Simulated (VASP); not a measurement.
# Gap, carriers and strain in PbSe, part 2 of 3

Wanted: where the band edges of PbSe lie, how heavy the carriers are and how strain moves the gap. The start is a cell from a database of measured crystal structures.

VASP 6.6.1, plane waves and PAW; the level of theory is named at each step.

So far, least gap on mesh and path (eV): step 3 (bands on a dense mesh, PBEsol) 0.202; step 5 (bands with spin-orbit coupling, PBEsol, spin-orbit coupling) 0.168.

## (8) Bands on the mesh of the strain series

The unstrained gap is taken on the mesh of the strained cells, so that mesh errors cancel.

Contents of INCAR:

```
SYSTEM = PbSe
PREC = Accurate
ENCUT = 400
EDIFF = 1E-06
NELM = 100
ISMEAR = 0
SIGMA = 0.02
LREAL = .FALSE.
ALGO = Normal
GGA = PS
NBANDS = 22
LORBIT = 11
LWAVE = .FALSE.
LCHARG = .FALSE.
KPAR = 4
ISIF = 2
```

Contents of POSCAR:

```
PbSe
1.0
    0.0000000000      3.0606500000      3.0606500000
    3.0606500000      0.0000000000      3.0606500000
    3.0606500000      3.0606500000      0.0000000000
Pb Se
1 1
Direct
    0.0000000000      0.0000000000      0.0000000000
    0.5000000000      0.5000000000      0.5000000000
```

Contents of KPOINTS:

```
Automatic mesh
0
Gamma
8 8 8
0 0 0
```

Contents of KPOINTS_OPT:

```
Line mode
16
Line-mode
Reciprocal
  0.00000000   0.00000000   0.00000000 GAMMA
  0.50000000   0.00000000   0.50000000 X

  0.50000000   0.00000000   0.50000000 X
  0.50000000   0.25000000   0.75000000 W

  0.50000000   0.25000000   0.75000000 W
  0.37500000   0.37500000   0.75000000 K

  0.37500000   0.37500000   0.75000000 K
  0.00000000   0.00000000   0.00000000 GAMMA

  0.00000000   0.00000000   0.00000000 GAMMA
  0.50000000   0.50000000   0.50000000 L

  0.50000000   0.50000000   0.50000000 L
  0.62500000   0.25000000   0.62500000 U

  0.62500000   0.25000000   0.62500000 U
  0.50000000   0.25000000   0.75000000 W

  0.50000000   0.25000000   0.75000000 W
  0.50000000   0.50000000   0.50000000 L

  0.50000000   0.50000000   0.50000000 L
  0.37500000   0.37500000   0.75000000 K

  0.62500000   0.25000000   0.62500000 U
  0.50000000   0.00000000   0.50000000 X
```

Potentials, in the order of the species: Pb_d and Se (PBE family, release 64).

Run with:

```console
> mpirun -np 4 vasp_std
```

Elapsed: 28 s, on 4 MPI ranks of AMD EPYC 7R43, shared host; peak memory 0.6 GiB.

Numbers from this step:

* SCF cycles: 12
* bands: 22
* irreducible k-points: 29
* free energy (TOTEN): -8.916 eV
* Fermi energy: 5.009 eV
* pressure: -0.5127 GPa
* least gap on mesh and path: 0.2028 eV
* least direct gap on mesh and path: 0.2028 eV

Electronic bands along the path, in eV, zero at the valence-band top; v1 is the highest filled band, c1 the lowest empty one:

```
          point     v4     v3     v2     v1    c1    c2    c3    c4
              Γ  -6.33  -1.87  -1.87  -1.87  4.68  4.68  4.68  6.45
0.53 of the way  -7.45  -2.68  -2.68  -1.95  2.64  4.33  4.79  4.79
              X  -7.41  -5.02  -3.25  -3.25  3.58  5.58  5.58  6.01
0.53 of the way  -7.79  -4.79  -3.62  -2.13  3.62  4.08  5.63  6.17
              W  -8.04  -4.26  -4.26  -0.78  1.84  4.89  4.89  7.67
0.47 of the way  -8.05  -4.51  -3.70  -1.33  2.41  4.43  5.24  6.59
              K  -8.07  -4.61  -2.73  -2.42  3.34  3.99  5.40  5.74
0.47 of the way  -7.93  -3.03  -1.37  -0.39  1.08  2.06  4.18  7.22
              Γ  -6.33  -1.87  -1.87  -1.87  4.68  4.68  4.68  6.45
0.47 of the way  -7.47  -1.73  -1.73  -1.13  2.28  3.02  3.02  6.35
              L  -8.83  -1.46  -1.46   0.00  0.20  1.65  1.65  8.41
0.47 of the way  -8.61  -3.06  -1.98  -1.29  1.63  2.48  3.70  7.47
              U  -8.07  -4.61  -2.73  -2.42  3.34  3.99  5.40  5.74
0.47 of the way  -8.06  -4.53  -3.58  -1.47  2.55  4.37  5.28  6.43
              W  -8.04  -4.26  -4.26  -0.78  1.84  4.89  4.89  7.67
0.47 of the way  -8.46  -3.39  -3.04  -0.82  1.38  3.58  4.22  7.50
              L  -8.83  -1.46  -1.46   0.00  0.20  1.65  1.65  8.41
0.53 of the way  -8.55  -3.34  -2.09  -1.47  1.89  2.67  4.04  7.24
              K  -8.07  -4.61  -2.73  -2.42  3.34  3.99  5.40  5.74
      jump to U  -8.07  -4.61  -2.73  -2.42  3.34  3.99  5.40  5.74
0.53 of the way  -7.60  -4.93  -3.13  -3.03  3.74  5.13  5.31  5.86
              X  -7.41  -5.02  -3.25  -3.25  3.58  5.58  5.58  6.01
```

Of the projections kept (Pb, Se), the largest for each band there; the rest of the weight can lie on other orbitals:

```
point       v4       v3       v2       v1       c1       c2       c3       c4
    Γ  Pb 0.68  Se 0.86  Se 0.86  Se 0.86  Pb 0.83  Pb 0.83  Pb 0.83  Se 0.52
    X  Pb 0.93  Se 0.65  Se 0.74  Se 0.74  Pb 0.56  Pb 0.59  Pb 0.59  Se 0.67
    W  Pb 0.95  Se 0.68  Se 0.68  Se 0.82  Pb 0.86  Se 0.71  Se 0.71  Pb 0.74
    K  Pb 0.93  Se 0.66  Se 0.77  Se 0.60  Se 0.56  Pb 0.63  Se 0.68  Pb 0.76
    Γ  Pb 0.68  Se 0.86  Se 0.86  Se 0.86  Pb 0.83  Pb 0.83  Pb 0.83  Se 0.52
    L  Pb 0.89  Se 0.94  Se 0.94  Se 0.61  Pb 0.69  Pb 0.91  Pb 0.92  Se 0.74
```

On this path the gap is direct, 0.20 eV, with the valence top at L and the conduction bottom at L.

## (9) Strained cell, atoms relaxed, strain hydrostatic -0.5 %

Strain can move atoms inside the cell where symmetry leaves them free, so a relaxation comes before the gap is read.

INCAR: that of step 8 with these lines changed.

```diff
@@ -10,3 +10,3 @@
 GGA = PS
-NBANDS = 22
+NBANDS = 16
 LORBIT = 11
@@ -15,2 +15,5 @@
 KPAR = 4
+IBRION = 2
+NSW = 30
 ISIF = 2
+EDIFFG = -0.003
```

Contents of POSCAR:

```
PbSe
1.0
    0.0000000000      3.0453467500      3.0453467500
    3.0453467500      0.0000000000      3.0453467500
    3.0453467500      3.0453467500      0.0000000000
Pb Se
1 1
Direct
    0.0000000000      0.0000000000      0.0000000000
    0.5000000000      0.5000000000      0.5000000000
```

KPOINTS is that of step 8.

Run with:

```console
> mpirun -np 4 vasp_std
```

Elapsed: 7 s, on 4 MPI ranks; peak memory 0.51 GiB; 25 s of CPU time.

The forces vanish from the start, and no atom moves.

This step gave:

| Property | Result |
| --- | --- |
| bands | 16 |
| free energy (TOTEN) | -8.917 eV |
| Fermi energy | 5.187 eV |
| pressure | 0.2940 GPa |
| gap on the k-mesh | 0.1511 eV |
| least direct gap on the k-mesh | 0.1511 eV |

## (10) Bands of the strained cell, strain hydrostatic -0.5 %

The gap is read at the strained, relaxed geometry.

INCAR: that of step 9 with these lines changed.

```diff
@@ -10,3 +10,3 @@
 GGA = PS
-NBANDS = 16
+NBANDS = 22
 LORBIT = 11
@@ -15,5 +15,2 @@
 KPAR = 4
-IBRION = 2
-NSW = 30
 ISIF = 2
-EDIFFG = -0.003
```

POSCAR is that of step 9.

KPOINTS is that of step 9.

KPOINTS_OPT is that of step 8.

Run with:

```console
> mpirun -np 4 vasp_std
```

Wall time 31 s (4 MPI ranks); peak memory 0.57 GiB.

This step gave:

```
bands                             : 22
pressure                          : 0.2913 GPa
least gap on mesh and path        : 0.1511 eV
least direct gap on mesh and path : 0.1511 eV
```

The electronic bands at the labelled points (eV, zero at the valence-band top; v1 is the highest filled band, c1 the lowest empty one):

```
          point     v4     v3     v2     v1    c1    c2    c3    c4
              Γ  -6.32  -1.95  -1.95  -1.95  4.70  4.70  4.70  6.40
0.47 of the way  -7.37  -2.63  -2.63  -1.42  2.11  4.48  4.68  4.68
              X  -7.45  -5.16  -3.35  -3.35  3.50  5.63  5.63  6.06
0.53 of the way  -7.85  -4.92  -3.74  -2.20  3.62  4.02  5.67  6.20
              W  -8.12  -4.39  -4.39  -0.82  1.81  4.89  4.89  7.68
0.47 of the way  -8.13  -4.64  -3.81  -1.39  2.39  4.42  5.26  6.59
              K  -8.14  -4.75  -2.83  -2.49  3.33  4.00  5.42  5.71
0.47 of the way  -8.00  -3.13  -1.44  -0.41  1.04  2.02  4.16  7.23
              Γ  -6.32  -1.95  -1.95  -1.95  4.70  4.70  4.70  6.40
0.53 of the way  -7.78  -1.76  -1.76  -1.02  1.90  2.71  2.71  6.46
              L  -8.93  -1.53  -1.53   0.00  0.15  1.60  1.60  8.42
0.47 of the way  -8.71  -3.16  -2.06  -1.34  1.61  2.45  3.71  7.45
              U  -8.14  -4.75  -2.83  -2.49  3.33  4.00  5.42  5.71
0.47 of the way  -8.13  -4.66  -3.69  -1.53  2.54  4.35  5.29  6.43
              W  -8.12  -4.39  -4.39  -0.82  1.81  4.89  4.89  7.68
0.47 of the way  -8.55  -3.50  -3.14  -0.86  1.35  3.57  4.23  7.48
              L  -8.93  -1.53  -1.53   0.00  0.15  1.60  1.60  8.42
0.53 of the way  -8.64  -3.45  -2.17  -1.53  1.87  2.65  4.05  7.22
              K  -8.14  -4.75  -2.83  -2.49  3.33  4.00  5.42  5.71
      jump to U  -8.14  -4.75  -2.83  -2.49  3.33  4.00  5.42  5.71
0.47 of the way  -7.71  -5.04  -3.20  -3.07  3.71  5.04  5.29  5.86
              X  -7.45  -5.16  -3.35  -3.35  3.50  5.63  5.63  6.06
```

Of the projections kept (Pb, Se), the largest for each band there; the rest of the weight can lie on other orbitals:

```
point       v4       v3       v2       v1       c1       c2       c3       c4
    Γ  Pb 0.67  Se 0.86  Se 0.86  Se 0.86  Pb 0.84  Pb 0.84  Pb 0.84  Se 0.52
    X  Pb 0.92  Se 0.65  Se 0.74  Se 0.74  Pb 0.56  Pb 0.59  Pb 0.59  Se 0.68
    W  Pb 0.95  Se 0.68  Se 0.68  Se 0.81  Pb 0.86  Se 0.72  Se 0.72  Pb 0.73
    K  Pb 0.93  Se 0.66  Se 0.77  Se 0.60  Se 0.56  Pb 0.63  Se 0.69  Pb 0.76
    Γ  Pb 0.67  Se 0.86  Se 0.86  Se 0.86  Pb 0.84  Pb 0.84  Pb 0.84  Se 0.52
    L  Pb 0.89  Se 0.94  Se 0.94  Se 0.61  Pb 0.69  Pb 0.91  Pb 0.91  Se 0.74
```

The path shows a direct gap of 0.15 eV (valence top at L, conduction bottom at L).

## (11) Strained cell, atoms relaxed, strain hydrostatic 0.5 %

INCAR: that of step 10 with these lines changed.

```diff
@@ -10,3 +10,3 @@
 GGA = PS
-NBANDS = 22
+NBANDS = 16
 LORBIT = 11
@@ -15,2 +15,5 @@
 KPAR = 4
+IBRION = 2
+NSW = 30
 ISIF = 2
+EDIFFG = -0.003
```

Contents of POSCAR:

```
PbSe
1.0
    0.0000000000      3.0759532500      3.0759532500
    3.0759532500      0.0000000000      3.0759532500
    3.0759532500      3.0759532500      0.0000000000
Pb Se
1 1
Direct
    0.0000000000      0.0000000000      0.0000000000
    0.5000000000      0.5000000000      0.5000000000
```

KPOINTS is that of step 10.

Run with:

```console
> mpirun -np 4 vasp_std
```

Wall time 6.2 s (4 MPI ranks); peak memory 0.5 GiB.

The forces vanish from the start, and no atom moves.

## (12) Bands of the strained cell, strain hydrostatic 0.5 %

INCAR: that of step 11 with these lines changed.

```diff
@@ -10,3 +10,3 @@
 GGA = PS
-NBANDS = 16
+NBANDS = 22
 LORBIT = 11
@@ -15,5 +15,2 @@
 KPAR = 4
-IBRION = 2
-NSW = 30
 ISIF = 2
-EDIFFG = -0.003
```

POSCAR is that of step 11.

KPOINTS is that of step 11.

KPOINTS_OPT is that of step 10.

Run with:

```console
> mpirun -np 4 vasp_std
```

It took 30 s on 4 MPI ranks; peak memory 0.58 GiB.

Electronic bands along the path, in eV, zero at the valence-band top; v1 is the highest filled band, c1 the lowest empty one:

```
          point     v4     v3     v2     v1    c1    c2    c3    c4
              Γ  -6.34  -1.79  -1.79  -1.79  4.66  4.66  4.66  6.49
0.53 of the way  -7.41  -2.58  -2.58  -1.88  2.64  4.40  4.77  4.77
              X  -7.37  -4.88  -3.14  -3.14  3.66  5.54  5.54  5.96
0.47 of the way  -7.67  -4.71  -3.43  -2.28  3.96  4.03  5.68  5.99
              W  -7.98  -4.13  -4.13  -0.74  1.86  4.90  4.90  7.65
0.53 of the way  -7.99  -4.40  -3.47  -1.41  2.56  4.38  5.26  6.42
              K  -8.00  -4.48  -2.64  -2.34  3.35  3.98  5.37  5.76
0.53 of the way  -7.66  -2.69  -1.30  -0.48  1.38  2.26  4.15  6.93
              Γ  -6.34  -1.79  -1.79  -1.79  4.66  4.66  4.66  6.49
0.53 of the way  -7.67  -1.61  -1.61  -0.94  1.94  2.76  2.76  6.53
              L  -8.74  -1.39  -1.39   0.00  0.25  1.70  1.70  8.41
0.47 of the way  -8.52  -2.96  -1.89  -1.24  1.65  2.50  3.70  7.49
              U  -8.00  -4.48  -2.64  -2.34  3.35  3.98  5.37  5.76
0.53 of the way  -7.98  -4.38  -3.58  -1.28  2.42  4.45  5.23  6.58
              W  -7.98  -4.13  -4.13  -0.74  1.86  4.90  4.90  7.65
0.47 of the way  -8.38  -3.29  -2.95  -0.78  1.42  3.58  4.20  7.51
              L  -8.74  -1.39  -1.39   0.00  0.25  1.70  1.70  8.41
0.53 of the way  -8.46  -3.24  -2.00  -1.42  1.91  2.69  4.02  7.27
              K  -8.00  -4.48  -2.64  -2.34  3.35  3.98  5.37  5.76
      jump to U  -8.00  -4.48  -2.64  -2.34  3.35  3.98  5.37  5.76
0.47 of the way  -7.60  -4.77  -2.99  -2.88  3.82  4.98  5.25  5.77
              X  -7.37  -4.88  -3.14  -3.14  3.66  5.54  5.54  5.96
```

Of the projections kept (Pb, Se), the largest for each band there; the rest of the weight can lie on other orbitals:

```
point       v4       v3       v2       v1       c1       c2       c3       c4
    Γ  Pb 0.68  Se 0.86  Se 0.86  Se 0.86  Pb 0.83  Pb 0.83  Pb 0.83  Se 0.52
    X  Pb 0.93  Se 0.65  Se 0.74  Se 0.74  Pb 0.56  Pb 0.59  Pb 0.59  Se 0.67
    W  Pb 0.95  Se 0.68  Se 0.68  Se 0.82  Pb 0.86  Se 0.70  Se 0.70  Pb 0.74
    K  Pb 0.94  Se 0.66  Se 0.77  Se 0.61  Se 0.55  Pb 0.64  Se 0.68  Pb 0.76
    Γ  Pb 0.68  Se 0.86  Se 0.86  Se 0.86  Pb 0.83  Pb 0.83  Pb 0.83  Se 0.52
    L  Pb 0.90  Se 0.95  Se 0.95  Se 0.62  Pb 0.70  Pb 0.92  Pb 0.92  Se 0.74
```

On this path the gap is direct, 0.25 eV, with the valence top at L and the conduction bottom at L.

## (13) Strained cell, atoms relaxed, strain along x -0.5 %

INCAR: that of step 12 with these lines changed.

```diff
@@ -10,3 +10,3 @@
 GGA = PS
-NBANDS = 22
+NBANDS = 16
 LORBIT = 11
@@ -15,2 +15,5 @@
 KPAR = 4
+IBRION = 2
+NSW = 30
 ISIF = 2
+EDIFFG = -0.003
```

Contents of POSCAR:

```
PbSe
1.0
    0.0000000000      3.0606500000      3.0606500000
    3.0453467500      0.0000000000      3.0606500000
    3.0453467500      3.0606500000      0.0000000000
Pb Se
1 1
Direct
    0.0000000000      0.0000000000      0.0000000000
    0.5000000000      0.5000000000      0.5000000000
```

KPOINTS is that of step 12.

Run with:

```console
> mpirun -np 4 vasp_std
```

Run time: 11 s. Hardware: 4 MPI ranks; peak memory 0.56 GiB.

The run keeps the 16 symmetry operations of its start, so it cannot find a distortion of lower symmetry.

The forces vanish from the start, and no atom moves.

## (14) Bands of the strained cell, strain along x -0.5 %

INCAR: that of step 13 with these lines changed.

```diff
@@ -10,3 +10,3 @@
 GGA = PS
-NBANDS = 16
+NBANDS = 22
 LORBIT = 11
@@ -15,5 +15,2 @@
 KPAR = 4
-IBRION = 2
-NSW = 30
 ISIF = 2
-EDIFFG = -0.003
```

POSCAR is that of step 13.

KPOINTS is that of step 13.

Contents of KPOINTS_OPT:

```
Line mode
16
Line-mode
Reciprocal
  0.00000000   0.00000000   0.00000000 GAMMA
  0.50000000   0.00000000   0.50000000 X

  0.50000000   0.00000000   0.50000000 X
  0.75251888   0.25251888   0.50000000 Y

  0.75251888   0.25251888   0.50000000 Y
  0.75251888   0.37625944   0.37625944 S

  0.75251888   0.37625944   0.37625944 S
  0.00000000   0.00000000   0.00000000 GAMMA

  0.00000000   0.00000000   0.00000000 GAMMA
  0.00000000  -0.50000000  -0.50000000 Z

  0.00000000  -0.50000000  -0.50000000 Z
  0.24748112  -0.37625944  -0.37625944 S1

  0.24748112  -0.37625944  -0.37625944 S1
  0.50000000   0.00000000   0.00000000 N

  0.50000000   0.00000000   0.00000000 N
  0.50000000  -0.25000000   0.25000000 P

  0.50000000  -0.25000000   0.25000000 P
  0.24748112  -0.50000000  -0.25251888 Y1

  0.24748112  -0.50000000  -0.25251888 Y1
  0.00000000  -0.50000000  -0.50000000 Z

  0.50000000   0.00000000   0.50000000 X
  0.50000000  -0.25000000   0.25000000 P
```

Run with:

```console
> mpirun -np 4 vasp_std
```

Run time: 34 s. Hardware: 4 MPI ranks; peak memory 0.74 GiB; 2.2 min of CPU time.

The run ends at a pressure of -0.25 GPa.

## (15) Strained cell, atoms relaxed, strain along x 0.5 %

INCAR: that of step 14 with these lines changed.

```diff
@@ -10,3 +10,3 @@
 GGA = PS
-NBANDS = 22
+NBANDS = 16
 LORBIT = 11
@@ -15,2 +15,5 @@
 KPAR = 4
+IBRION = 2
+NSW = 30
 ISIF = 2
+EDIFFG = -0.003
```

Contents of POSCAR:

```
PbSe
1.0
    0.0000000000      3.0606500000      3.0606500000
    3.0759532500      0.0000000000      3.0606500000
    3.0759532500      3.0606500000      0.0000000000
Pb Se
1 1
Direct
    0.0000000000      0.0000000000      0.0000000000
    0.5000000000      0.5000000000      0.5000000000
```

KPOINTS is that of step 14.

Run with:

```console
> mpirun -np 4 vasp_std
```

Run time: 11 s. Hardware: 4 MPI ranks; peak memory 0.58 GiB.

The forces vanish from the start, and no atom moves.

## (16) Bands of the strained cell, strain along x 0.5 %

INCAR: that of step 15 with these lines changed.

```diff
@@ -10,3 +10,3 @@
 GGA = PS
-NBANDS = 16
+NBANDS = 22
 LORBIT = 11
@@ -15,5 +15,2 @@
 KPAR = 4
-IBRION = 2
-NSW = 30
 ISIF = 2
-EDIFFG = -0.003
```

POSCAR is that of step 15.

KPOINTS is that of step 15.

Contents of KPOINTS_OPT:

```
Line mode
16
Line-mode
Reciprocal
  0.00000000   0.00000000   0.00000000 GAMMA
  0.50000000   0.00000000   0.50000000 X

  0.50000000   0.00000000   0.50000000 X
  0.25248137  -0.24751863   0.50000000 Y

  0.25248137  -0.24751863   0.50000000 Y
  0.00000000  -0.37375931   0.37375931 S

  0.00000000  -0.37375931   0.37375931 S
  0.00000000   0.00000000   0.00000000 GAMMA

  0.00000000   0.00000000   0.00000000 GAMMA
  0.00000000   0.50000000   0.50000000 Z

  0.00000000   0.50000000   0.50000000 Z
  0.00000000   0.37375931   0.62624069 S1

  0.00000000   0.37375931   0.62624069 S1
  0.00000000   0.00000000   0.50000000 N

  0.00000000   0.00000000   0.50000000 N
  0.50000000   0.25000000   0.75000000 P

  0.50000000   0.25000000   0.75000000 P
  0.25248137   0.50000000   0.75248137 Y1

  0.25248137   0.50000000   0.75248137 Y1
  0.00000000   0.50000000   0.50000000 Z

  0.50000000   0.00000000   0.50000000 X
  0.50000000   0.25000000   0.75000000 P
```

Run with:

```console
> mpirun -np 4 vasp_std
```

Run time: 33 s. Hardware: 4 MPI ranks; peak memory 0.74 GiB; 2.1 min of CPU time.

The run ends at a pressure of -0.76 GPa.

## (17) Deformation of the gap

This step: gap under strain, PBEsol; plane waves and PAW (VASP 6.6.1).

The slopes are differences of the gaps above.

No new run; the numbers come from the runs before.

Linear strain along the axis, or along all three; slopes differ where strain splits an edge or moves it to another point. Gap under strain:

```
     strain  gap at -0.5 % (eV)  gap unstrained (eV)  gap at +0.5 % (eV)  slope under compression (eV per unit strain)  slope under tension (eV per unit strain)
hydrostatic              0.1511               0.2028               0.252                                         10.34                                      9.84
    along x               0.185               0.2028              0.2187                                          3.56                                      3.18
```

## (18) Orbitals for bands with HSE06

This step: PBE; plane waves and PAW (Pb_d, Se) (VASP 6.6.1).

The hybrid starts from PBE orbitals, which saves many expensive cycles.

Contents of INCAR:

```
SYSTEM = PbSe
PREC = Accurate
ENCUT = 400
EDIFF = 1E-05
NELM = 100
ISMEAR = 0
SIGMA = 0.02
LREAL = .FALSE.
ALGO = Normal
GGA = PE
NBANDS = 16
LORBIT = 11
LWAVE = .TRUE.
LCHARG = .FALSE.
KPAR = 4
```

Contents of POSCAR:

```
PbSe
1.0
    0.0000000000      3.0606500000      3.0606500000
    3.0606500000      0.0000000000      3.0606500000
    3.0606500000      3.0606500000      0.0000000000
Pb Se
1 1
Direct
    0.0000000000      0.0000000000      0.0000000000
    0.5000000000      0.5000000000      0.5000000000
```

Contents of KPOINTS:

```
Automatic mesh
0
Gamma
4 4 4
0 0 0
```

Run with:

```console
> mpirun -np 4 vasp_std
```

It took 3 s on 4 MPI ranks; peak memory 0.46 GiB.

[end of part 2 of 3]

[Lines on the potential files, build, host, timing and source positions are cut from VASP's logs without a mark.]

[Logs are printed without paths, hosts, clocks, repeated set-up lines and the standing remarks that a program may print on its own settings, such as how far it seeks lower states.]

[Hosts, paths, dates, database ids (printed as entryN), source tags and the programs' standing remarks are cut or masked in the printed files.]

[In band tables of VASP the shares of atoms and orbitals are scaled to a sum of 1 inside the atoms' spheres.]
